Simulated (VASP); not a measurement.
# Si (I4/mmm) in VASP: further runs

The runs below take Si through single point, with r2SCAN.

All numbers are computed with VASP 6.6.1; they aren't measurements. Logs are shortened: lines on timing, memory, paths and dates and some standing lists are left out, and cuts for length are marked.

## Step 1: The cell of the first run

The structure is tetragonal, space group I4/mmm (No. 139). Conventional cell: a = 3.210 Å, b = 3.210 Å, c = 2.605 Å, α = 90.00°, β = 90.00°, γ = 90.00°. Within 3.4 Å of Si (site symmetry 4/mmm) lie 14 Si at 2.60 to 3.21 Å.

## Step 2: Single point, r2SCAN

Input file POSCAR:

```
Si
1.0
   -1.6049268977      1.6049268977      1.3024853673
    1.6049268977     -1.6049268977      1.3024853673
    1.6049268977      1.6049268977     -1.3024853673
Si
1
Direct
    0.0000000000      0.0000000000      0.0000000000
```

Input file INCAR.step1:

```
SYSTEM = Si
PREC = Accurate
ENCUT = 520
ISMEAR = -1
SIGMA = 0.05
LREAL = .False.
LASPH = .True.
NELM = 80
NBANDS = 8
GGA = PE
ALGO = Normal
EDIFF = 1E-4
LWAVE = .True.
LCHARG = .False.
```

Input file INCAR.step2:

```
SYSTEM = Si
PREC = Accurate
ENCUT = 520
EDIFF = 1E-6
ISMEAR = -1
SIGMA = 0.05
LREAL = .False.
LASPH = .True.
NELM = 80
ALGO = Normal
ISIF = 2
LWAVE = .False.
LCHARG = .True.
METAGGA = R2SCAN
LMIXTAU = .True.
LELF = .True.
LVHAR = .True.
NBANDS = 8
ISTART = 1
```

Input file KPOINTS:

```
regular mesh
0
Gamma
  13 13 13
  0 0 0
```

Potentials or basis: VASP PAW PBE potentials, release 64 (Si).

Run with:

```sh
$ cat potpaw_PBE.64/Si/POTCAR > POTCAR
$ cp INCAR.step1 INCAR
$ mpirun -np 1 vasp_std > vasp.out
$ cp INCAR.step2 INCAR
$ mpirun -np 1 vasp_std > vasp.out
```

OUTCAR:

```text
SYSTEM = Si
   PREC = Accurate
   ENCUT = 520
   EDIFF = 1E-6
   ISMEAR = -1
   LREAL = .False.
   LASPH = .True.
   NELM = 80
   ISIF = 2
   METAGGA = R2SCAN
   ISTART = 1

 ion  position               nearest neighbor table
   1  0.000  0.000  0.000-

  LATTYP: Found a body centered tetragonal cell.
 ALAT       =     3.2098537954
 C/A-ratio  =     0.8115543263

  Lattice vectors:

 A1 = (  -1.6049268977,   1.6049268977,   1.3024853673)
 A2 = (   1.6049268977,  -1.6049268977,   1.3024853673)
 A3 = (   1.6049268977,   1.6049268977,  -1.3024853673)

Analysis of symmetry for initial positions (statically):
=====================================================================
 Subroutine PRICEL returns:
 Original cell was already a primitive cell.

 Routine SETGRP: Setting up the symmetry group for a
 body centered tetragonal supercell.

 Subroutine GETGRP returns: Found 16 space group operations
 (whereof 16 operations were pure point group operations)
 out of a pool of 16 trial point group operations.

The static configuration has the point symmetry D_4h.

Analysis of symmetry for dynamics (positions and initial velocities):
=====================================================================
 Subroutine PRICEL returns:
 Original cell was already a primitive cell.

 Routine SETGRP: Setting up the symmetry group for a
 body centered tetragonal supercell.

 Subroutine GETGRP returns: Found 16 space group operations
 (whereof 16 operations were pure point group operations)
 out of a pool of 16 trial point group operations.

The dynamic configuration has the point symmetry D_4h.

 Subroutine INISYM returns: Found 16 space group operations
 (whereof 16 operations are pure point group operations),
 and found     1 'primitive' translations

----------------------------------------------------------------------------------------

                                     Primitive cell

  volume of cell :      13.4197

  direct lattice vectors                    reciprocal lattice vectors
    -1.604926898  1.604926898  1.302485367     0.000000000  0.311540669  0.383881472
     1.604926898 -1.604926898  1.302485367     0.311540669  0.000000000  0.383881472
     1.604926898  1.604926898 -1.302485367     0.311540669  0.311540669  0.000000000

  length of vectors
     2.616877686  2.616877686  2.616877686     0.494391114  0.494391114  0.440585040

  position of ions in fractional coordinates (direct lattice)
[... 78 lines left out ...]
   LREAL  =      F    real-space projection
   EDIFFG = 0.1E-04   stopping-criterion for IOM
   NSW    =      0    number of steps for IOM
   IBRION =     -1    ionic relax: 0-MD 1-quasi-New 2-CG
   NFREE  =      0    steps in history (QN), initial steepest desc. (CG)
   ISIF   =      2    stress and relaxation
   ISYM   =      2    0-nonsym 1-usesym 2-fastsym
   POTIM  = 0.5000    time-step for ionic-motion
   TEBEG  =    0.0;   TEEND  =   0.0 temperature during run
   PSTRESS=    0.0 pullay stress
   NELECT =       4.0000    total number of electrons
   NUPDOWN=      -1.0000    fix difference up-down
   EMIN   =  10.00;   EMAX   =-10.00  energy-range for DOS
   EFERMI =   0.00;   METHOD = LEGACY
   ISMEAR =    -1;   SIGMA  =   0.05  broadening in eV -4-tet -1-fermi 0-gaus
   EFERMI_NEDOS =   21; number of points for ismear=-14 and -15
   IALGO  =     38    algorithm
   IMIX   =      4    mixing-type and parameters
     AMIX     =   0.40;   BMIX     =  1.00
     AMIX_MAG =   1.60;   BMIX_MAG =  1.00
  volume/ion in A,a.u.               =      13.42        90.56
  Fermi-wavevector in a.u.,A,eV,Ry     =   1.093571  2.066550 16.271178  1.195898
  Thomas-Fermi vector in A             =   2.229859
   LORBIT       =      0    0 simple, 1 ext, 2 COOP (PROOUT), +10 PAW based schemes
   METAGGA = R2SCAN    functional components
   LHFCALC =     F    Hartree Fock is set to
   AEXX    =    0.0000 exact exchange contribution
   IVDW    =     0    specifies the selected vdW correction
   LEPSILON=     F    determine dielectric tensor
   LRPA    =     F    only Hartree local field effects (RPA)
 non-spin polarized calculation
  energy-cutoff  :      520.00
  volume of cell :       13.42
 maximum number of plane-waves:       371
   NGX =  9   NGY =  9   NGZ =  9

 number of electron       4.0000000 magnetization

 Free energy of the ion-electron system (eV)
  ---------------------------------------------------
  ext. energy  EPLUGINS =         0.00000000
  ---------------------------------------------------
  free energy    TOTEN  =        -8.07550430 eV

  energy without entropy =       -8.07103398  energy(sigma->0) =       -8.07326914

 E-fermi :  11.1595     XC(G=0): -12.2754

 val. band max:       11.1348649410   @ k =   0.4615   0.1538   0.0769
 cond. band min:      11.1614279642   @ k =  -0.2308  -0.4615   0.2308
 fundamental gap:      0.0265630233
 Fermi energy:        11.1594987342

 k-point     1 :       0.0000    0.0000    0.0000
  band No.  band energies     occupation
      1      -4.8859      2.00000
      2      21.3736      0.00000
      3      22.5018      0.00000
      4      22.5018      0.00000
      5      25.2697      0.00000
      6      26.9560      0.00000
      7      27.6299      0.00000
      8      27.6299      0.00000
[... 243 lines left out ...]
 k-point    24 :       0.4615    0.1538    0.0000
  band No.  band energies     occupation
      1       2.9950      2.00000
      2       7.0038      2.00000
      3      11.7176      0.00003
      4      17.3522      0.00000
      5      20.9676      0.00000
      6      25.9582      0.00000
      7      30.0110      0.00000
      8      36.8693      0.00000

 [... further k-points ...]

------------------------ aborting loop because EDIFF is reached ----------------------------------------

  FORCE on cell =-STRESS in cart. coord.  units (eV):
  Direction    XX          YY          ZZ          XY          YZ          ZX
  --------------------------------------------------------------------------------------
  -------------------------------------------------------------------------------------
  Total        0.4843711      0.4843711      0.0814001      0.0000000      0.0000000      0.0000000
  in kB       57.8289740     57.8289740      9.7183442      0.0000000      0.0000000      0.0000000
  external PRESSURE =      41.7920974 kB  Pullay stress =       0.0000000 kB

 VOLUME and BASIS-vectors are now :
 -----------------------------------------------------------------------------
  energy-cutoff  :      520.00
  volume of cell :       13.42
      direct lattice vectors                 reciprocal lattice vectors
    -1.604926898  1.604926898  1.302485367     0.000000000  0.311540669  0.383881472
     1.604926898 -1.604926898  1.302485367     0.311540669  0.000000000  0.383881472
     1.604926898  1.604926898 -1.302485367     0.311540669  0.311540669  0.000000000

 POSITION                                       TOTAL-FORCE (eV/Angst)
 -----------------------------------------------------------------------------------
      0.00000      0.00000      0.00000         0.000000      0.000000      0.000000
 -----------------------------------------------------------------------------------
    total drift:                                0.000000      0.000000     -0.000000

  FREE ENERGIE OF THE ION-ELECTRON SYSTEM (eV)
  ---------------------------------------------------
  free  energy   TOTEN  =        -8.0755042992 eV

  energy  without entropy=       -8.0710339804  energy(sigma->0) =       -8.07326914
```

It took 1.7 min on 1 thread of Intel Xeon 8259CL, shared host; peak memory 0.13 GiB.

What came out:

```yaml
Free_energy: -8.0755 eV
Pressure: 4.2 GPa
Band_gap_on_the_k_mesh: zero (band 2 reaches 21.91 eV, above the bottom of band 3 at 7.17 eV)
```

Stress tensor (GPa, compression positive):
```
5.78 0.00 0.00
0.00 5.78 0.00
0.00 0.00 0.97
```

Caveat: the PAW data sets were made with another functional, which shifts forces and pressure a little.

## Step 3: Single point, r2SCAN

This run uses another cell than the first one, of 13.70 Å³/atom, 1.021 times its volume.

Input file POSCAR:

```
Si
1.0
   -1.6159957088      1.6159957088      1.3114683088
    1.6159957088     -1.6159957088      1.3114683088
    1.6159957088      1.6159957088     -1.3114683088
Si
1
Direct
    0.0000000000      0.0000000000      0.0000000000
```

Input file INCAR.step1:

```
SYSTEM = Si
PREC = Accurate ; ENCUT = 520
ISMEAR = -1 ; SIGMA = 0.05
LREAL = .FALSE. ; LASPH = .TRUE.
NELM = 100 ; NBANDS = 8
GGA = PE ; ALGO = Normal
EDIFF = 1E-4 ; LWAVE = .TRUE.
LCHARG = .FALSE.
```

Input file INCAR.step2:

```
SYSTEM = Si
PREC = Accurate ; ENCUT = 520
EDIFF = 1E-7 ; ISMEAR = -1
SIGMA = 0.05 ; LREAL = .FALSE.
LASPH = .TRUE. ; NELM = 100
ALGO = Normal ; ISIF = 2
LWAVE = .FALSE. ; LCHARG = .FALSE.
METAGGA = R2SCAN ; LMIXTAU = .TRUE.
NBANDS = 8 ; ISTART = 1
```

Input file KPOINTS:

```
Automatic mesh
0
G
  13 13 13
  0 0 0
```

Potentials or basis: VASP PAW PBE potentials, release 64 (Si).

Run with:

```sh
$ cat potpaw_PBE.64/Si/POTCAR > POTCAR
$ cp INCAR.step1 INCAR
$ mpirun -np 1 vasp_std > vasp.out
$ cp INCAR.step2 INCAR
$ mpirun -np 1 vasp_std > vasp.out
```

OUTCAR:

```text
SYSTEM = Si
   PREC = Accurate
   ENCUT = 520
   EDIFF = 1E-7
   ISMEAR = -1
   LREAL = .FALSE.
   LASPH = .TRUE.
   NELM = 100
   ISIF = 2
   METAGGA = R2SCAN
   ISTART = 1

 ion  position               nearest neighbor table
   1  0.000  0.000  0.000-

  LATTYP: Found a body centered tetragonal cell.
 ALAT       =     3.2319914176
 C/A-ratio  =     0.8115543263

  Lattice vectors:

 A1 = (  -1.6159957088,   1.6159957088,   1.3114683088)
[... 443 lines left out ...]
      8      36.2628      0.00000

 [... further k-points ...]

------------------------ aborting loop because EDIFF is reached ----------------------------------------

  FORCE on cell =-STRESS in cart. coord.  units (eV):
  Direction    XX          YY          ZZ          XY          YZ          ZX
  --------------------------------------------------------------------------------------
  -------------------------------------------------------------------------------------
  Total        0.3066910      0.3066910     -0.1247298      0.0000000      0.0000000      0.0000000
  in kB       35.8685128     35.8685128    -14.5875555      0.0000000      0.0000000      0.0000000
  external PRESSURE =      19.0498234 kB  Pullay stress =       0.0000000 kB

 VOLUME and BASIS-vectors are now :
 -----------------------------------------------------------------------------
  energy-cutoff  :      520.00
  volume of cell :       13.70
      direct lattice vectors                 reciprocal lattice vectors
    -1.615995709  1.615995709  1.311468309     0.000000000  0.309406762  0.381252064
     1.615995709 -1.615995709  1.311468309     0.309406762  0.000000000  0.381252064
     1.615995709  1.615995709 -1.311468309     0.309406762  0.309406762  0.000000000

 POSITION                                       TOTAL-FORCE (eV/Angst)
 -----------------------------------------------------------------------------------
      0.00000      0.00000      0.00000        -0.000000      0.000000      0.000000
 -----------------------------------------------------------------------------------
    total drift:                                0.000000     -0.000000     -0.000000

  FREE ENERGIE OF THE ION-ELECTRON SYSTEM (eV)
  ---------------------------------------------------
  free  energy   TOTEN  =        -8.0807764166 eV

  energy  without entropy=       -8.0763028623  energy(sigma->0) =       -8.07853964
```

OUTCAR.step1:

```text
SYSTEM = Si
   PREC = Accurate
   ENCUT = 520
   ISMEAR = -1
   LREAL = .FALSE.
   LASPH = .TRUE.
[... 481 lines left out ...]
 -----------------------------------------------------------------------------------
      0.00000      0.00000      0.00000         0.000000     -0.000000      0.000000
 -----------------------------------------------------------------------------------
    total drift:                                0.000000      0.000000     -0.000000

  FREE ENERGIE OF THE ION-ELECTRON SYSTEM (eV)
  ---------------------------------------------------
  free  energy   TOTEN  =        -4.9176382870 eV

  energy  without entropy=       -4.9128013579  energy(sigma->0) =       -4.91521982
```

OSZICAR.step1:

```text
N       E                     dE             d eps       ncg     rms          rms(c)
DAV:   1    -0.251271366818E+01   -0.25127E+01   -0.18904E+03  3440   0.385E+02
DAV:   2    -0.492368548893E+01   -0.24110E+01   -0.22634E+01  4696   0.301E+01
DAV:   3    -0.493675744623E+01   -0.13072E-01   -0.13041E-01  3472   0.232E+00
DAV:   4    -0.493676908479E+01   -0.11639E-04   -0.11639E-04  5288   0.768E-02
DAV:   5    -0.493676908863E+01   -0.38401E-08   -0.19528E-08  3376   0.484E-04    0.303E+00
DAV:   6    -0.492471296371E+01    0.12056E-01   -0.34618E-03  3648   0.263E-01    0.168E+00
DAV:   7    -0.491766149636E+01    0.70515E-02   -0.72007E-03  3640   0.380E-01    0.148E-01
DAV:   8    -0.491763828705E+01    0.23209E-04   -0.30771E-05  4256   0.442E-02
   1 F= -.49176383E+01 E0= -.49152198E+01  d E =-.483693E-02
```

It took 1.9 min on 1 thread of Intel Xeon 8259CL, shared host; peak memory 0.13 GiB.

Results:

```
Free energy            : -8.0808 eV
Pressure               : 1.9 GPa
Band gap on the k mesh : zero (band 2 reaches 21.47 eV, above the bottom of band 3 at 6.98 eV)
```

Stress tensor (GPa, compression positive):
```
 3.59  0.00  0.00
 0.00  3.59  0.00
 0.00  0.00 -1.46
```

Levels at points of the mesh, in eV from the Fermi level:
| k point | band 1 | band 2 | band 3 | band 4 | band 5 | band 6 | band 7 |
| --- | --- | --- | --- | --- | --- | --- | --- |
| (0.00, 0.00, 0.00) | -15.84 | 10.16 | 11.10 | 11.10 | 14.01 | 15.42 | 16.32 |

Caveat: the PAW data sets were made with another functional, which shifts forces and pressure a little.
